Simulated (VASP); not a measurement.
# Rb2NaRhF6 (Fm-3m) in VASP: single point with r2SCAN

Aim: the single point of Rb2NaRhF6 with r2SCAN.

Everything below comes from runs of VASP 6.6.1. Logs are shortened: lines on timing, memory, paths and dates and some standing lists are left out, and cuts for length are marked.

## (1) The cell of the first run

The structure is cubic, space group Fm-3m (No. 225). The conventional cell has a = 8.469 Å, b = 8.469 Å, c = 8.469 Å, α = 90.00°, β = 90.00°, γ = 90.00°. Na (site symmetry m-3m) has 6 F at 2.25 Å within 3.0 Å. Within 2.6 Å of Rh (site symmetry m-3m) lie 6 F at 1.99 Å. Within 3.9 Å of Rb (site symmetry -43m) lie 12 F at 3.00 Å and 4 Na at 3.67 Å and 4 Rh at 3.67 Å. F (site symmetry 4mm) has 1 Rh at 1.99 Å and 1 Na at 2.25 Å within 2.6 Å.

## (2) Single point, r2SCAN

The input, POSCAR:

```
Rb2NaRhF6
1.0
    0.0000000000      4.2347275876      4.2347275876
    4.2347275876      0.0000000000      4.2347275876
    4.2347275876      4.2347275876      0.0000000000
Na Rh Rb F
1 1 2 6
Direct
    0.5000000000      0.5000000000      0.5000000000
    0.0000000000      0.0000000000      0.0000000000
    0.2500000000      0.2500000000      0.2500000000
    0.7500000000      0.7500000000      0.7500000000
    0.7653372735      0.2346627265      0.2346627265
    0.2346627265      0.7653372735      0.2346627265
    0.2346627265      0.7653372735      0.7653372735
    0.7653372735      0.2346627265      0.7653372735
    0.2346627265      0.2346627265      0.7653372735
    0.7653372735      0.7653372735      0.2346627265
```

The input, INCAR.step1:

```
PREC     = Accurate       # precision mode
ENCUT    = 970            # plane-wave cutoff, eV
ISMEAR   = -1             # smearing method
SIGMA    = 0.1            # smearing width, eV
LREAL    = F              # projectors in reciprocal space
LASPH    = T              # aspherical terms in the spheres
NELM     = 120            # most SCF steps
NBANDS   = 54             # bands
GGA      = PE             # functional
ALGO     = Normal         # electronic algorithm
EDIFF    = 1E-5           # SCF threshold, eV
LWAVE    = T              # write WAVECAR
LCHARG   = F              # write CHGCAR
GGA_COMPAT= F
```

The input, INCAR.step2:

```
PREC     = Accurate       # precision mode
ENCUT    = 970            # plane-wave cutoff, eV
EDIFF    = 1E-6           # SCF threshold, eV
ISMEAR   = -1             # smearing method
SIGMA    = 0.1            # smearing width, eV
LREAL    = F              # projectors in reciprocal space
LASPH    = T              # aspherical terms in the spheres
NELM     = 120            # most SCF steps
ALGO     = Normal         # electronic algorithm
ISIF     = 2              # what is computed and relaxed
LWAVE    = F              # write WAVECAR
LCHARG   = F              # write CHGCAR
METAGGA  = R2SCAN         # meta-GGA
LMIXTAU  = T            
NBANDS   = 54             # bands
ISTART   = 1            
GGA_COMPAT= F
```

The input, KPOINTS:

```
Automatic mesh
0
Gamma
  6 6 6
```

Potentials or basis: VASP PAW PBE potentials, release 64 (Na_sv, Rh_sv_GW, Rb_sv, F).

Run with:

```sh
$ cat potpaw_PBE.64/Na_sv/POTCAR potpaw_PBE.64/Rh_sv_GW/POTCAR potpaw_PBE.64/Rb_sv/POTCAR potpaw_PBE.64/F/POTCAR > POTCAR
$ cp INCAR.step1 INCAR
$ mpirun -np 1 vasp_std > vasp.out
$ cp INCAR.step2 INCAR
$ mpirun -np 1 vasp_std > vasp.out
```

OUTCAR:

```text
PREC = Accurate
   ENCUT = 970
   EDIFF = 1E-6
   ISMEAR = -1
   LREAL = F
   LASPH = T
   NELM = 120
   ISIF = 2
   METAGGA = R2SCAN
   ISTART = 1

 ion  position               nearest neighbor table
   1  0.500  0.500  0.500-   3 3.67   3 3.67   3 3.67   3 3.67   4 3.67   4 3.67   4 3.67   4 3.67

   2  0.000  0.000  0.000-   5 1.99   6 1.99   7 1.99   8 1.99   9 1.99  10 1.99   4 3.67   4 3.67
                             3 3.67   4 3.67   4 3.67   3 3.67   3 3.67   3 3.67
   3  0.250  0.250  0.250-   5 3.00   8 3.00  10 3.00   6 3.00   7 3.00  10 3.00   7 3.00   8 3.00
                             9 3.00   5 3.00   6 3.00   9 3.00   1 3.67   2 3.67   2 3.67   2 3.67
   4  0.750  0.750  0.750-   7 3.00   8 3.00  10 3.00   5 3.00   6 3.00  10 3.00   5 3.00   8 3.00
                             9 3.00   6 3.00   7 3.00   9 3.00   2 3.67   1 3.67   1 3.67   2 3.67
   5  0.765  0.235  0.235-   2 1.99   4 3.00   4 3.00   3 3.00   3 3.00
   6  0.235  0.765  0.235-   2 1.99   4 3.00   4 3.00   3 3.00   3 3.00
   7  0.235  0.765  0.765-   2 1.99   4 3.00   4 3.00   3 3.00   3 3.00
   8  0.765  0.235  0.765-   2 1.99   4 3.00   4 3.00   3 3.00   3 3.00
   9  0.235  0.235  0.765-   2 1.99   4 3.00   4 3.00   3 3.00   3 3.00
  10  0.765  0.765  0.235-   2 1.99   4 3.00   4 3.00   3 3.00   3 3.00

  LATTYP: Found a face centered cubic cell.
 ALAT       =     8.4694551752

  Lattice vectors:

 A1 = (   0.0000000000,   4.2347275876,   4.2347275876)
 A2 = (   4.2347275876,   0.0000000000,   4.2347275876)
 A3 = (   4.2347275876,   4.2347275876,   0.0000000000)

Analysis of symmetry for initial positions (statically):
=====================================================================
 Subroutine PRICEL returns:
 Original cell was already a primitive cell.

 Routine SETGRP: Setting up the symmetry group for a
 face centered cubic supercell.

 Subroutine GETGRP returns: Found 48 space group operations
 (whereof 48 operations were pure point group operations)
 out of a pool of 48 trial point group operations.

The static configuration has the point symmetry O_h .

Analysis of symmetry for dynamics (positions and initial velocities):
=====================================================================
 Subroutine PRICEL returns:
 Original cell was already a primitive cell.

 Routine SETGRP: Setting up the symmetry group for a
 face centered cubic supercell.

 Subroutine GETGRP returns: Found 48 space group operations
 (whereof 48 operations were pure point group operations)
 out of a pool of 48 trial point group operations.

The dynamic configuration has the point symmetry O_h .

 Subroutine INISYM returns: Found 48 space group operations
 (whereof 48 operations are pure point group operations),
 and found     1 'primitive' translations

----------------------------------------------------------------------------------------

                                     Primitive cell

  volume of cell :     151.8820

  direct lattice vectors                    reciprocal lattice vectors
     0.000000000  4.234727588  4.234727588    -0.118071349  0.118071349  0.118071349
     4.234727588  0.000000000  4.234727588     0.118071349 -0.118071349  0.118071349
     4.234727588  4.234727588  0.000000000     0.118071349  0.118071349 -0.118071349

  length of vectors
     5.988809187  5.988809187  5.988809187     0.204505576  0.204505576  0.204505576

  position of ions in fractional coordinates (direct lattice)
     0.500000000  0.500000000  0.500000000
     0.000000000  0.000000000  0.000000000
     0.250000000  0.250000000  0.250000000
     0.750000000  0.750000000  0.750000000
     0.765337274  0.234662726  0.234662726
     0.234662726  0.765337274  0.234662726
     0.234662726  0.765337274  0.765337274
     0.765337274  0.234662726  0.765337274
     0.234662726  0.234662726  0.765337274
     0.765337274  0.765337274  0.234662726

  ion indices of the primitive-cell ions
   primitive index   ion index
                 1           1
                 2           2
                 3           3
                 4           4
                 5           5
                 6           6
                 7           7
                 8           8
                 9           9
                10          10

----------------------------------------------------------------------------------------

 KPOINTS: Automatic mesh

Automatic generation of k-mesh.
 Grid dimensions read from file:
 generate k-points for:    6    6    6

 Generating k-lattice:

  Cartesian coordinates                     Fractional coordinates (reciprocal lattice)
    -0.019678558  0.019678558  0.019678558     0.166666667  0.000000000  0.000000000
     0.019678558 -0.019678558  0.019678558     0.000000000  0.166666667  0.000000000
     0.019678558  0.019678558 -0.019678558     0.000000000  0.000000000  0.166666667

  Length of vectors
     0.034084263  0.034084263  0.034084263

  Shift w.r.t. Gamma in fractional coordinates (k-lattice)
     0.000000000  0.000000000  0.000000000

 Subroutine IBZKPT returns following result:
 ===========================================

 Found     16 irreducible k-points:

 Following reciprocal coordinates:
            Coordinates               Weight
  0.000000  0.000000  0.000000      1.000000
  0.166667  0.000000  0.000000      8.000000
  0.333333  0.000000  0.000000      8.000000
  0.500000  0.000000  0.000000      4.000000
  0.166667  0.166667  0.000000      6.000000
  0.333333  0.166667  0.000000     24.000000
[... 8 lines left out ...]
 -0.333333  0.333333  0.166667     24.000000
 -0.333333  0.500000  0.166667     12.000000
   k-points           NKPTS =     16   k-points in BZ     NKDIM =     16   number of bands    NBANDS=     54
   number of dos      NEDOS =    301   number of ions     NIONS =     10
   total plane-waves  NPLWV = 262144
   dimension x,y,z NGX =    64 NGY =   64 NGZ =   64
   dimension x,y,z NGXF=   128 NGYF=  128 NGZF=  128
   ions per type =               1   1   2   6
   NGX,Y,Z   is equivalent  to a cutoff of  17.77, 17.77, 17.77 a.u.
   NGXF,Y,Z  is equivalent  to a cutoff of  35.53, 35.53, 35.53 a.u.
 SYSTEM =  unknown system
   PREC   = accura    normal or accurate (medium, high low for compatibility)
   ISTART =      1    job   : 0-new  1-cont  2-samecut
   ICHARG =      0    charge: 1-file 2-atom 10-const
   ISPIN  =      1    spin polarized calculation?
   LNONCOLLINEAR =      F non collinear calculations
   LSORBIT =      F    spin-orbit coupling
   LASPH  =      T    aspherical Exc in radial PAW
   ENCUT  =  970.0 eV  71.29 Ry    8.44 a.u.  15.21 15.21 15.21*2*pi/ulx,y,z
   NELM   =    120;   NELMIN=  2; NELMDL=  0     # of ELM steps
   EDIFF  = 0.1E-05   stopping-criterion for ELM
   LREAL  =      F    real-space projection
   EDIFFG = 0.1E-04   stopping-criterion for IOM
   NSW    =      0    number of steps for IOM
   IBRION =     -1    ionic relax: 0-MD 1-quasi-New 2-CG
   NFREE  =      0    steps in history (QN), initial steepest desc. (CG)
   ISIF   =      2    stress and relaxation
   ISYM   =      2    0-nonsym 1-usesym 2-fastsym
   POTIM  = 0.5000    time-step for ionic-motion
   TEBEG  =    0.0;   TEEND  =   0.0 temperature during run
   PSTRESS=    0.0 pullay stress
   NELECT =      86.0000    total number of electrons
   NUPDOWN=      -1.0000    fix difference up-down
   EMIN   =  10.00;   EMAX   =-10.00  energy-range for DOS
   EFERMI =   0.00;   METHOD = LEGACY
   ISMEAR =    -1;   SIGMA  =   0.10  broadening in eV -4-tet -1-fermi 0-gaus
   EFERMI_NEDOS =   21; number of points for ismear=-14 and -15
   IALGO  =     38    algorithm
   IMIX   =      4    mixing-type and parameters
     AMIX     =   0.40;   BMIX     =  1.00
     AMIX_MAG =   1.60;   BMIX_MAG =  1.00
  volume/ion in A,a.u.               =      15.19       102.50
  Fermi-wavevector in a.u.,A,eV,Ry     =   1.354375  2.559397 24.957587  1.834331
  Thomas-Fermi vector in A             =   2.481552
   LORBIT       =      0    0 simple, 1 ext, 2 COOP (PROOUT), +10 PAW based schemes
   METAGGA = R2SCAN    functional components
   LHFCALC =     F    Hartree Fock is set to
   AEXX    =    0.0000 exact exchange contribution
   IVDW    =     0    specifies the selected vdW correction
   LEPSILON=     F    determine dielectric tensor
   LRPA    =     F    only Hartree local field effects (RPA)
 non-spin polarized calculation
  energy-cutoff  :      970.00
  volume of cell :      151.88
 maximum number of plane-waves:     10478
 NGX is ok and might be reduce to    64
   NGX = 31   NGY = 31   NGZ = 31

 number of electron      85.9999984 magnetization

 Free energy of the ion-electron system (eV)
  ---------------------------------------------------
  ext. energy  EPLUGINS =         0.00000000
  ---------------------------------------------------
  free energy    TOTEN  =       -99.90864248 eV

  energy without entropy =      -99.90863476  energy(sigma->0) =      -99.90863862

 E-fermi :   1.7964     XC(G=0):  -9.9778

 val. band max:        0.4102298424   @ k =   0.5000   0.5000   0.0000
 cond. band min:       2.9962089445   @ k =   0.5000   0.5000   0.0000
 fundamental gap:      2.5859791021
 Fermi energy:         1.7964055923

 k-point     1 :       0.0000    0.0000    0.0000
  band No.  band energies     occupation
      1     -80.0708      2.00000
      2     -51.3107      2.00000
      3     -47.1446      2.00000
      4     -47.1446      2.00000
      5     -47.1446      2.00000
      6     -25.2408      2.00000
[... 46 lines left out ...]
     53      11.1918      0.00000
     54      11.1918      0.00000

 k-point     2 :       0.1667    0.0000    0.0000
  band No.  band energies     occupation
      1     -80.0708      2.00000
      2     -51.3107      2.00000
      3     -47.1446      2.00000
      4     -47.1446      2.00000
      5     -47.1446      2.00000
      6     -25.2280      2.00000
[... 790 lines left out ...]
 k-point    16 :      -0.3333    0.5000    0.1667
  band No.  band energies     occupation
      1     -80.0708      2.00000
      2     -51.3107      2.00000
      3     -47.1446      2.00000
      4     -47.1446      2.00000
      5     -47.1446      2.00000
      6     -25.1633      2.00000
[... 46 lines left out ...]
     53      11.1644      0.00000
     54      11.1959      0.00000

------------------------ aborting loop because EDIFF is reached ----------------------------------------

  FORCE on cell =-STRESS in cart. coord.  units (eV):
  Direction    XX          YY          ZZ          XY          YZ          ZX
  --------------------------------------------------------------------------------------
  -------------------------------------------------------------------------------------
  Total       -0.0011900     -0.0011900     -0.0011900      0.0000000      0.0000000     -0.0000000
  in kB       -0.0125534     -0.0125534     -0.0125534      0.0000000      0.0000000     -0.0000000
  external PRESSURE =      -0.0125534 kB  Pullay stress =       0.0000000 kB

 VOLUME and BASIS-vectors are now :
 -----------------------------------------------------------------------------
  energy-cutoff  :      970.00
  volume of cell :      151.88
      direct lattice vectors                 reciprocal lattice vectors
     0.000000000  4.234727588  4.234727588    -0.118071349  0.118071349  0.118071349
     4.234727588  0.000000000  4.234727588     0.118071349 -0.118071349  0.118071349
     4.234727588  4.234727588  0.000000000     0.118071349  0.118071349 -0.118071349

 POSITION                                       TOTAL-FORCE (eV/Angst)
 -----------------------------------------------------------------------------------
      4.23473      4.23473      4.23473        -0.000000     -0.000000      0.000000
      0.00000      0.00000      0.00000        -0.000000     -0.000000      0.000000
      2.11736      2.11736      2.11736        -0.000000     -0.000000      0.000000
      6.35209      6.35209      6.35209        -0.000000     -0.000000      0.000000
      1.98747      4.23473      4.23473         0.015359     -0.000000      0.000000
      4.23473      1.98747      4.23473        -0.000000      0.015359      0.000000
      6.48199      4.23473      4.23473        -0.015359     -0.000000      0.000000
      4.23473      6.48199      4.23473        -0.000000     -0.015359      0.000000
      4.23473      4.23473      1.98747        -0.000000     -0.000000      0.015359
      4.23473      4.23473      6.48199        -0.000000     -0.000000     -0.015359
 -----------------------------------------------------------------------------------
    total drift:                               -0.000000      0.000000      0.000000

  FREE ENERGIE OF THE ION-ELECTRON SYSTEM (eV)
  ---------------------------------------------------
  free  energy   TOTEN  =       -99.9086424774 eV

  energy  without entropy=      -99.9086347635  energy(sigma->0) =      -99.90863862
```

Wall time 20 min (1 thread of Intel Xeon 6975P-C (Granite Rapids), shared host); peak memory 0.86 GiB.

What came out:

| Quantity | Value |
| --- | --- |
| Free energy | -99.9086 eV |
| Pressure | 0.0 GPa |
| Largest force | 0.015 eV/Å |
| Band gap on the k mesh | 2.59 eV |

Forces in eV/Å, atoms in the order of the input:
```
Na   0.000  0.000  0.000
Rh   0.000  0.000  0.000
Rb   0.000  0.000  0.000
Rb   0.000  0.000  0.000
F    0.015  0.000  0.000
F    0.000  0.015  0.000
F   -0.015  0.000  0.000
F    0.000 -0.015  0.000
F    0.000  0.000  0.015
F    0.000  0.000 -0.015
```

Caveat: the PAW data sets were made with another functional, which shifts forces and pressure a little.
